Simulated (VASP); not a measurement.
# CaPd (Pm-3m) in VASP: a series of runs

Aim: see how the results for CaPd move with the level of theory and the settings. Levels: PBEsol+D3(BJ), LDA, BLYP+D3(BJ). Tasks: relaxation of cell and atoms.

All numbers are computed with VASP 6.6.1; they aren't measurements. Logs are shortened: lines on timing, memory, paths and dates and some standing lists are left out, and cuts for length are marked.

### 1 The cell of the first run

The structure is cubic, space group Pm-3m (No. 221). Conventional cell: a = 3.506 Å, b = 3.506 Å, c = 3.506 Å, α = 90.00°, β = 90.00°, γ = 90.00°. Within 4.0 Å of Ca (site symmetry m-3m) lie 8 Pd at 3.04 Å and 6 Ca at 3.51 Å. Within 4.0 Å of Pd (site symmetry m-3m) lie 8 Ca at 3.04 Å and 6 Pd at 3.51 Å.

### 2 Relaxation of cell and atoms, PBEsol+D3(BJ)

INCAR

```
ALGO = Normal ; EDIFF = 1E-7
EDIFFG = -0.05 ; ENCUT = 500
GGA = PS ; GGA_COMPAT = F
IBRION = 2 ; ISIF = 3
ISMEAR = 1 ; IVDW = 12
LASPH = T ; LCHARG = F
LREAL = F ; LWAVE = F
NELM = 120 ; NELMIN = 4
NSW = 50 ; PREC = Accurate
SIGMA = 0.1
```

KPOINTS

```
k-points
0
Gamma
  6 6 6
```

POSCAR

```
CaPd
1.0
    3.5056850000      0.0000000000      0.0000000000
    0.0000000000      3.5056850000      0.0000000000
    0.0000000000      0.0000000000      3.5056850000
Ca Pd
1 1
Direct
    0.0000000000      0.0000000000      0.0000000000
    0.5000000000      0.5000000000      0.5000000000
```

Potentials or basis: VASP PAW PBE potentials, release 64 (Ca_sv, Pd).

The run is started by

```
cat potpaw_PBE.64/Ca_sv/POTCAR potpaw_PBE.64/Pd/POTCAR > POTCAR
mpirun -np 1 vasp_std > vasp.out
```

OUTCAR:

```text
EDIFF = 1E-7
   EDIFFG = -0.05
   ENCUT = 500
   GGA = PS
   IBRION = 2
   ISIF = 3
   ISMEAR = 1
   IVDW = 12
   LASPH = T
   LREAL = F
   NELM = 120
   NELMIN = 4
   NSW = 50
   PREC = Accurate
 IVDW          = 12

 ion  position               nearest neighbor table
   1  0.000  0.000  0.000-   2 3.04   2 3.04   2 3.04   2 3.04   2 3.04   2 3.04   2 3.04   2 3.04

   2  0.500  0.500  0.500-   1 3.04   1 3.04   1 3.04   1 3.04   1 3.04   1 3.04   1 3.04   1 3.04

  LATTYP: Found a simple cubic cell.
 ALAT       =     3.5056850000

  Lattice vectors:

 A1 = (   3.5056850000,   0.0000000000,   0.0000000000)
 A2 = (   0.0000000000,   3.5056850000,   0.0000000000)
 A3 = (   0.0000000000,   0.0000000000,   3.5056850000)

Analysis of symmetry for initial positions (statically):
=====================================================================
 Subroutine PRICEL returns:
 Original cell was already a primitive cell.

 Routine SETGRP: Setting up the symmetry group for a
 simple cubic supercell.

 Subroutine GETGRP returns: Found 48 space group operations
 (whereof 48 operations were pure point group operations)
 out of a pool of 48 trial point group operations.

The static configuration has the point symmetry O_h .

Analysis of symmetry for dynamics (positions and initial velocities):
=====================================================================
 Subroutine PRICEL returns:
 Original cell was already a primitive cell.

 Routine SETGRP: Setting up the symmetry group for a
 simple cubic supercell.

 Subroutine GETGRP returns: Found 48 space group operations
 (whereof 48 operations were pure point group operations)
 out of a pool of 48 trial point group operations.

The dynamic configuration has the point symmetry O_h .

 Subroutine INISYM returns: Found 48 space group operations
 (whereof 48 operations are pure point group operations),
 and found     1 'primitive' translations

----------------------------------------------------------------------------------------

                                     Primitive cell

  volume of cell :      43.0843

  direct lattice vectors                    reciprocal lattice vectors
     3.505685000  0.000000000  0.000000000     0.285250957  0.000000000  0.000000000
     0.000000000  3.505685000  0.000000000     0.000000000  0.285250957  0.000000000
     0.000000000  0.000000000  3.505685000     0.000000000  0.000000000  0.285250957

  length of vectors
     3.505685000  3.505685000  3.505685000     0.285250957  0.285250957  0.285250957

  position of ions in fractional coordinates (direct lattice)
     0.000000000  0.000000000  0.000000000
     0.500000000  0.500000000  0.500000000

  ion indices of the primitive-cell ions
   primitive index   ion index
                 1           1
                 2           2

----------------------------------------------------------------------------------------

 KPOINTS: k-points

Automatic generation of k-mesh.
 Grid dimensions read from file:
 generate k-points for:    6    6    6

 Generating k-lattice:

  Cartesian coordinates                     Fractional coordinates (reciprocal lattice)
     0.047541826  0.000000000  0.000000000     0.166666667  0.000000000  0.000000000
     0.000000000  0.047541826  0.000000000     0.000000000  0.166666667  0.000000000
     0.000000000  0.000000000  0.047541826     0.000000000  0.000000000  0.166666667

  Length of vectors
     0.047541826  0.047541826  0.047541826

  Shift w.r.t. Gamma in fractional coordinates (k-lattice)
     0.000000000  0.000000000  0.000000000

 Subroutine IBZKPT returns following result:
 ===========================================

 Found     20 irreducible k-points:

 Following reciprocal coordinates:
            Coordinates               Weight
  0.000000  0.000000  0.000000      1.000000
  0.166667  0.000000  0.000000      6.000000
  0.333333  0.000000  0.000000      6.000000
  0.500000  0.000000  0.000000      3.000000
  0.166667  0.166667  0.000000     12.000000
  0.333333  0.166667  0.000000     24.000000
[... 12 lines left out ...]
  0.500000  0.500000  0.333333      6.000000
  0.500000  0.500000  0.500000      1.000000
   k-points           NKPTS =     20   k-points in BZ     NKDIM =     20   number of bands    NBANDS=     14
   number of dos      NEDOS =    301   number of ions     NIONS =      2
   total plane-waves  NPLWV =  21952
   dimension x,y,z NGX =    28 NGY =   28 NGZ =   28
   dimension x,y,z NGXF=    56 NGYF=   56 NGZF=   56
   ions per type =               1   1
   NGX,Y,Z   is equivalent  to a cutoff of  13.28, 13.28, 13.28 a.u.
   NGXF,Y,Z  is equivalent  to a cutoff of  26.56, 26.56, 26.56 a.u.
 SYSTEM =  unknown system
   PREC   = accura    normal or accurate (medium, high low for compatibility)
   ISTART =      0    job   : 0-new  1-cont  2-samecut
   ICHARG =      2    charge: 1-file 2-atom 10-const
   ISPIN  =      1    spin polarized calculation?
   LNONCOLLINEAR =      F non collinear calculations
   LSORBIT =      F    spin-orbit coupling
   LASPH  =      T    aspherical Exc in radial PAW
   ENCUT  =  500.0 eV  36.75 Ry    6.06 a.u.   6.39  6.39  6.39*2*pi/ulx,y,z
   NELM   =    120;   NELMIN=  4; NELMDL= -5     # of ELM steps
   EDIFF  = 0.1E-06   stopping-criterion for ELM
   LREAL  =      F    real-space projection
   EDIFFG = -.5E-01   stopping-criterion for IOM
   NSW    =     50    number of steps for IOM
   IBRION =      2    ionic relax: 0-MD 1-quasi-New 2-CG
   NFREE  =      1    steps in history (QN), initial steepest desc. (CG)
   ISIF   =      3    stress and relaxation
   ISYM   =      2    0-nonsym 1-usesym 2-fastsym
   POTIM  = 0.5000    time-step for ionic-motion
   TEBEG  =    0.0;   TEEND  =   0.0 temperature during run
   PSTRESS=    0.0 pullay stress
   NELECT =      20.0000    total number of electrons
   NUPDOWN=      -1.0000    fix difference up-down
   EMIN   =  10.00;   EMAX   =-10.00  energy-range for DOS
   EFERMI =   0.00;   METHOD = LEGACY
   ISMEAR =     1;   SIGMA  =   0.10  broadening in eV -4-tet -1-fermi 0-gaus
   EFERMI_NEDOS =   21; number of points for ismear=-14 and -15
   IALGO  =     38    algorithm
   IMIX   =      4    mixing-type and parameters
     AMIX     =   0.40;   BMIX     =  1.00
     AMIX_MAG =   1.60;   BMIX_MAG =  1.00
  volume/ion in A,a.u.               =      21.54       145.37
  Fermi-wavevector in a.u.,A,eV,Ry     =   1.267589  2.395397 21.861609  1.606783
  Thomas-Fermi vector in A             =   2.400729
   LORBIT       =      0    0 simple, 1 ext, 2 COOP (PROOUT), +10 PAW based schemes
   GGA     = PS    functional components
   LHFCALC =     F    Hartree Fock is set to
   AEXX    =    0.0000 exact exchange contribution
   IVDW    =    12    specifies the selected vdW correction
   LEPSILON=     F    determine dielectric tensor
   LRPA    =     F    only Hartree local field effects (RPA)
 conjugate gradient relaxation of ions
 non-spin polarized calculation
 Methfessel and Paxton  Order N= 1 SIGMA  =   0.10
  energy-cutoff  :      500.00
  volume of cell :       43.08
 maximum number of plane-waves:      1108
 NGX is ok and might be reduce to    28
   NGX = 13   NGY = 13   NGZ = 13

--------------------------------------- Ionic step        1  -------------------------------------------

 number of electron      19.9999996 magnetization

 Free energy of the ion-electron system (eV)
  ---------------------------------------------------
  ext. energy  EPLUGINS =         0.00000000
  ---------------------------------------------------
  free energy    TOTEN  =        -9.27341924 eV

  energy without entropy =       -9.27187912  energy(sigma->0) =       -9.27290587

------------------------ aborting loop because EDIFF is reached ----------------------------------------

 Edisp (eV)   -0.89663

 E8    (eV) :    -0.6261

  FORCE on cell =-STRESS in cart. coord.  units (eV):
  Direction    XX          YY          ZZ          XY          YZ          ZX
  --------------------------------------------------------------------------------------
  -------------------------------------------------------------------------------------
  Total      -1.26721    -1.26721    -1.26721    -0.00000    -0.00000     0.00000
  in kB     -47.12377   -47.12377   -47.12377    -0.00000    -0.00000     0.00000
  external pressure =      -47.12 kB  Pullay stress =        0.00 kB

 VOLUME and BASIS-vectors are now :
 -----------------------------------------------------------------------------
  energy-cutoff  :      500.00
  volume of cell :       43.08
      direct lattice vectors                 reciprocal lattice vectors
     3.505685000  0.000000000  0.000000000     0.285250957  0.000000000  0.000000000
     0.000000000  3.505685000  0.000000000     0.000000000  0.285250957  0.000000000
     0.000000000  0.000000000  3.505685000     0.000000000  0.000000000  0.285250957
[... 41 lines left out ...]
 POSITION                                       TOTAL-FORCE (eV/Angst)
 -----------------------------------------------------------------------------------
      0.00000      0.00000      0.00000         0.000000      0.000000      0.000000
      1.69926      1.69926      1.69926        -0.000000     -0.000000      0.000000
 -----------------------------------------------------------------------------------
    total drift:                                0.000000      0.000000      0.000000

  FREE ENERGIE OF THE ION-ELECTRON SYSTEM (eV)
  ---------------------------------------------------
  free  energy   TOTEN  =       -10.2196093874 eV

  energy  without entropy=      -10.2165916266  energy(sigma->0) =      -10.21860347

--------------------------------------- Ionic step        3  -------------------------------------------

 number of electron      20.0000004 magnetization

 Free energy of the ion-electron system (eV)
  ---------------------------------------------------
  ext. energy  EPLUGINS =         0.00000000
  ---------------------------------------------------
  free energy    TOTEN  =        -9.24855235 eV

  energy without entropy =       -9.24562500  energy(sigma->0) =       -9.24757657

 E-fermi :   5.7503     XC(G=0): -11.0618

 val. band max:        5.7322344984   @ k =   0.5000   0.3333   0.0000
 cond. band min:       6.2091154997   @ k =   0.5000   0.5000   0.0000
 fundamental gap:      0.4768810013
 Fermi energy:         5.7502548112

 k-point     1 :       0.0000    0.0000    0.0000
  band No.  band energies     occupation
      1     -34.1239      2.00000
      2     -15.1300      2.00000
      3     -15.1300      2.00000
      4     -15.1300      2.00000
      5       0.4764      2.00000
      6       2.2856      2.00000
      7       2.2856      2.00000
      8       3.8401      2.00000
      9       3.8401      2.00000
     10       3.8401      2.00000
     11       9.0801      0.00000
     12       9.0801      0.00000
     13      12.0877      0.00000
     14      12.0877      0.00000

 k-point     2 :       0.1667    0.0000    0.0000
  band No.  band energies     occupation
      1     -34.1161      2.00000
      2     -15.2195      2.00000
      3     -15.1247      2.00000
      4     -15.1247      2.00000
      5       0.9294      2.00000
      6       2.3988      2.00000
      7       2.5160      2.00000
      8       3.7728      2.00000
      9       3.7728      2.00000
     10       3.8811      2.00000
[... 334 lines left out ...]
 POSITION                                       TOTAL-FORCE (eV/Angst)
 -----------------------------------------------------------------------------------
      0.00000      0.00000      0.00000         0.000000      0.000000      0.000000
      1.70734      1.70734      1.70734        -0.000000     -0.000000      0.000000
 -----------------------------------------------------------------------------------
    total drift:                                0.000000      0.000000      0.000000

  FREE ENERGIE OF THE ION-ELECTRON SYSTEM (eV)
  ---------------------------------------------------
  free  energy   TOTEN  =       -10.2214432942 eV

  energy  without entropy=      -10.2185159422  energy(sigma->0) =      -10.22046751

 reached required accuracy - stopping structural energy minimisation
```

It took 63 s on 1 thread of Intel Xeon 8259CL, shared host; peak memory 0.18 GiB.

What came out:

| Quantity | Value |
| --- | --- |
| Free energy | -10.2214 eV |
| Relaxed volume | 19.91 Å³/atom |
| Relaxed cell | a = 3.415 Å, b = 3.415 Å, c = 3.415 Å, α = 90.00°, β = 90.00°, γ = 90.00° |
| Space group after relaxing (to 0.05 Å) | Pm-3m (No. 221) |
| Energy gained by relaxing | 25.7 meV/atom |
| Ionic steps | 3 |
| Pressure after relaxing | 0.0 GPa |
| Band gap on the k mesh | zero (band 10 reaches 6.30 eV, above the bottom of band 11 at 5.63 eV) |
| Dispersion energy per atom | -0.486 eV |

Step by step:
```
step  energy change (eV)  largest force (eV/Å)  pressure (GPa)  volume (Å³)
   1              0.0000                0.0000           -4.71        43.08
   2             -0.0496                0.0000            1.05        39.25
   3             -0.0514                0.0000            0.01        39.82
```

Final structure:
```yaml
crystal:
  lattice:
    - [3.41468, 0.00000, 0.00000]
    - [0.00000, 3.41468, 0.00000]
    - [0.00000, 0.00000, 3.41468]
  atoms:
    - { symbol: Ca, position: [0.00000, 0.00000, 0.00000] }
    - { symbol: Pd, position: [0.50000, 0.50000, 0.50000] }
```

Caveat: the PAW data sets were made with another functional, which shifts forces and pressure a little; pairwise dispersion overbinds metals, which lowers pressure and volume.

### 3 Relaxation of cell and atoms, LDA

INCAR

```
PREC     = Accurate       # precision mode
ENCUT    = 500            # plane-wave cutoff, eV
EDIFF    = 1E-7           # SCF threshold, eV
ISMEAR   = 1              # smearing method
SIGMA    = 0.1            # smearing width, eV
LREAL    = F              # projectors in reciprocal space
LASPH    = T              # aspherical terms in the spheres
NELM     = 120            # most SCF steps
ALGO     = Normal         # electronic algorithm
ISIF     = 3              # what is computed and relaxed
LWAVE    = F              # write WAVECAR
LCHARG   = F              # write CHGCAR
GGA      = CA             # functional
IBRION   = 2              # ionic algorithm
NSW      = 50             # ionic steps
EDIFFG   = -0.05          # ionic threshold
GGA_COMPAT= F            
NELMIN   = 4
```

KPOINTS

```
Automatic mesh
0
Gamma
  6 6 6
```

POSCAR is that of step 2.

Potentials or basis: VASP PAW LDA potentials, release 64 (Ca_sv, Pd).

The run is started by

```
cat potpaw_LDA.64/Ca_sv/POTCAR potpaw_LDA.64/Pd/POTCAR > POTCAR
mpirun -np 1 vasp_std > vasp.out
```

It took 47 s on 1 thread of Intel Xeon 8259CL, shared host; peak memory 0.15 GiB.

It converged, with:

- Free energy: -9.9777 eV
- Relaxed volume: 20.12 Å³/atom
- Relaxed cell: a = 3.427 Å, b = 3.427 Å, c = 3.427 Å, α = 90.00°, β = 90.00°, γ = 90.00°
- Space group after relaxing (to 0.05 Å): Pm-3m (No. 221)
- Energy gained by relaxing: 19.3 meV/atom
- Ionic steps: 3
- Pressure after relaxing: 0.0 GPa
- Band gap on the k mesh: zero (band 10 reaches 6.07 eV, above the bottom of band 11 at 5.42 eV)

Step by step:
| step | energy change (eV) | largest force (eV/Å) | pressure (GPa) | volume (Å³) |
| --- | --- | --- | --- | --- |
| 1 | 0.0000 | 0.0000 | -4.12 | 43.08 |
| 2 | -0.0370 | 0.0000 | 0.96 | 39.72 |
| 3 | -0.0386 | 0.0000 | 0.01 | 40.25 |

Final structure:
```
Ca Pd
1.0
     3.42705    0.00000    0.00000
     0.00000    3.42705    0.00000
     0.00000    0.00000    3.42705
Ca Pd
1 1
Direct
  0.00000 0.00000 0.00000
  0.50000 0.50000 0.50000
```

Levels at points of the mesh, in eV from the Fermi level:
```
           k point  band 7  band 8  band 9  band 10  band 11  band 12  band 13  band 14
(0.00, 0.00, 0.00)   -3.40   -1.88   -1.88    -1.88     3.29     3.29     6.23     6.23
(0.50, 0.00, 0.00)   -2.13   -2.13   -1.71    -1.46    -0.03     2.40     3.74     3.74
(0.50, 0.50, 0.00)   -2.47   -2.47   -1.24     0.44     1.83     1.83     3.73     5.70
(0.50, 0.50, 0.50)   -2.71   -1.21   -1.21     0.54     0.54     0.54     5.15     6.91
```

### 4 Relaxation of cell and atoms, BLYP+D3(BJ)

INCAR

```
SYSTEM = CaPd
PREC = Accurate
ENCUT = 500
EDIFF = 1E-7
ISMEAR = 1
SIGMA = 0.1
LREAL = .False.
LASPH = .True.
NELM = 120
ALGO = Normal
ISIF = 3
LWAVE = .False.
LCHARG = .False.
GGA = B5
ALDAX = 1.0
AGGAX = 1.0
AGGAC = 1.0
ALDAC = 0.0
IVDW = 12
VDW_S6 = 1.0
VDW_S8 = 2.6996
VDW_A1 = 0.4298
VDW_A2 = 4.2359
IBRION = 2
NSW = 50
EDIFFG = -0.05
GGA_COMPAT = .False.
NELMIN = 4
```

KPOINTS

```
regular mesh
0
Gamma
  6 6 6
  0 0 0
```

POSCAR is that of step 3.

Potentials or basis: VASP PAW PBE potentials, release 64 (Ca_sv, Pd).

The run is started by

```
cat potpaw_PBE.64/Ca_sv/POTCAR potpaw_PBE.64/Pd/POTCAR > POTCAR
mpirun -np 1 vasp_std > vasp.out
```

Wall time 1.9 min (1 thread of Intel Xeon 8259CL, shared host); peak memory 0.17 GiB.

Results (log left out):

* Free energy: -9.4070 eV
* Relaxed volume: 20.48 Å³/atom
* Relaxed cell: a = 3.447 Å, b = 3.447 Å, c = 3.447 Å, α = 90.00°, β = 90.00°, γ = 90.00°
* Space group after relaxing (to 0.05 Å): Pm-3m (No. 221)
* Energy gained by relaxing: 10.4 meV/atom
* Ionic steps: 3
* Pressure after relaxing: 0.0 GPa
* Band gap on the k mesh: zero (band 10 reaches 6.72 eV, above the bottom of band 11 at 6.03 eV)
* Dispersion energy per atom: -1.113 eV

The path:
```
step  energy change (eV)  largest force (eV/Å)  pressure (GPa)  volume (Å³)
   1              0.0000                0.0000           -3.02        43.08
   2             -0.0201                0.0000            0.61        40.60
   3             -0.0208                0.0000           -0.01        40.97
```

Final structure:
```
CELL_PARAMETERS angstrom
3.44726 0.00000 0.00000
0.00000 3.44726 0.00000
0.00000 0.00000 3.44726
ATOMIC_POSITIONS crystal
Ca 0.00000 0.00000 0.00000
Pd 0.50000 0.50000 0.50000
```

Levels at points of the mesh, in eV from the Fermi level:
```csv
k point,band 6,band 7,band 8,band 9,band 10,band 11,band 12,band 13,band 14
"(0.00, 0.00, 0.00)",-3.31,-3.31,-1.89,-1.89,-1.89,3.23,3.23,5.90,5.90
"(0.50, 0.00, 0.00)",-2.85,-2.13,-2.13,-1.72,-1.27,-0.06,2.42,3.60,3.60
"(0.50, 0.50, 0.00)",-3.29,-2.45,-2.45,-1.24,0.40,1.93,1.93,3.67,5.43
"(0.50, 0.50, 0.50)",-2.69,-2.69,-1.21,-1.21,0.58,0.58,0.58,4.99,6.52
```

Caveat: the PAW data sets were made with another functional, which shifts forces and pressure a little; pairwise dispersion overbinds metals, which lowers pressure and volume.

### 5 Summary

| level | potentials or basis | gap on the mesh (eV) | pressure (GPa) | relaxed volume (Å³/atom) |
| --- | --- | --- | --- | --- |
| PBEsol+D3(BJ) | VASP PAW PBE potentials, release 64 (Ca_sv, Pd) | none | 0.0 | 19.91 |
| LDA | VASP PAW LDA potentials, release 64 (Ca_sv, Pd) | none | 0.0 | 20.12 |
| BLYP+D3(BJ) | VASP PAW PBE potentials, release 64 (Ca_sv, Pd) | none | 0.0 | 20.48 |

Alike in all rows: task relaxation of cell and atoms; no spin polarisation; cell relaxed; k mesh 6 × 6 × 6; cutoff (eV) 500; smearing methfessel-paxton 0.1 eV.

Caveats: the PAW data sets were made with another functional, which shifts forces and pressure a little (some runs); pairwise dispersion overbinds metals, which lowers pressure and volume (some runs).

Absolute energies hang on the potentials; compare differences alone.
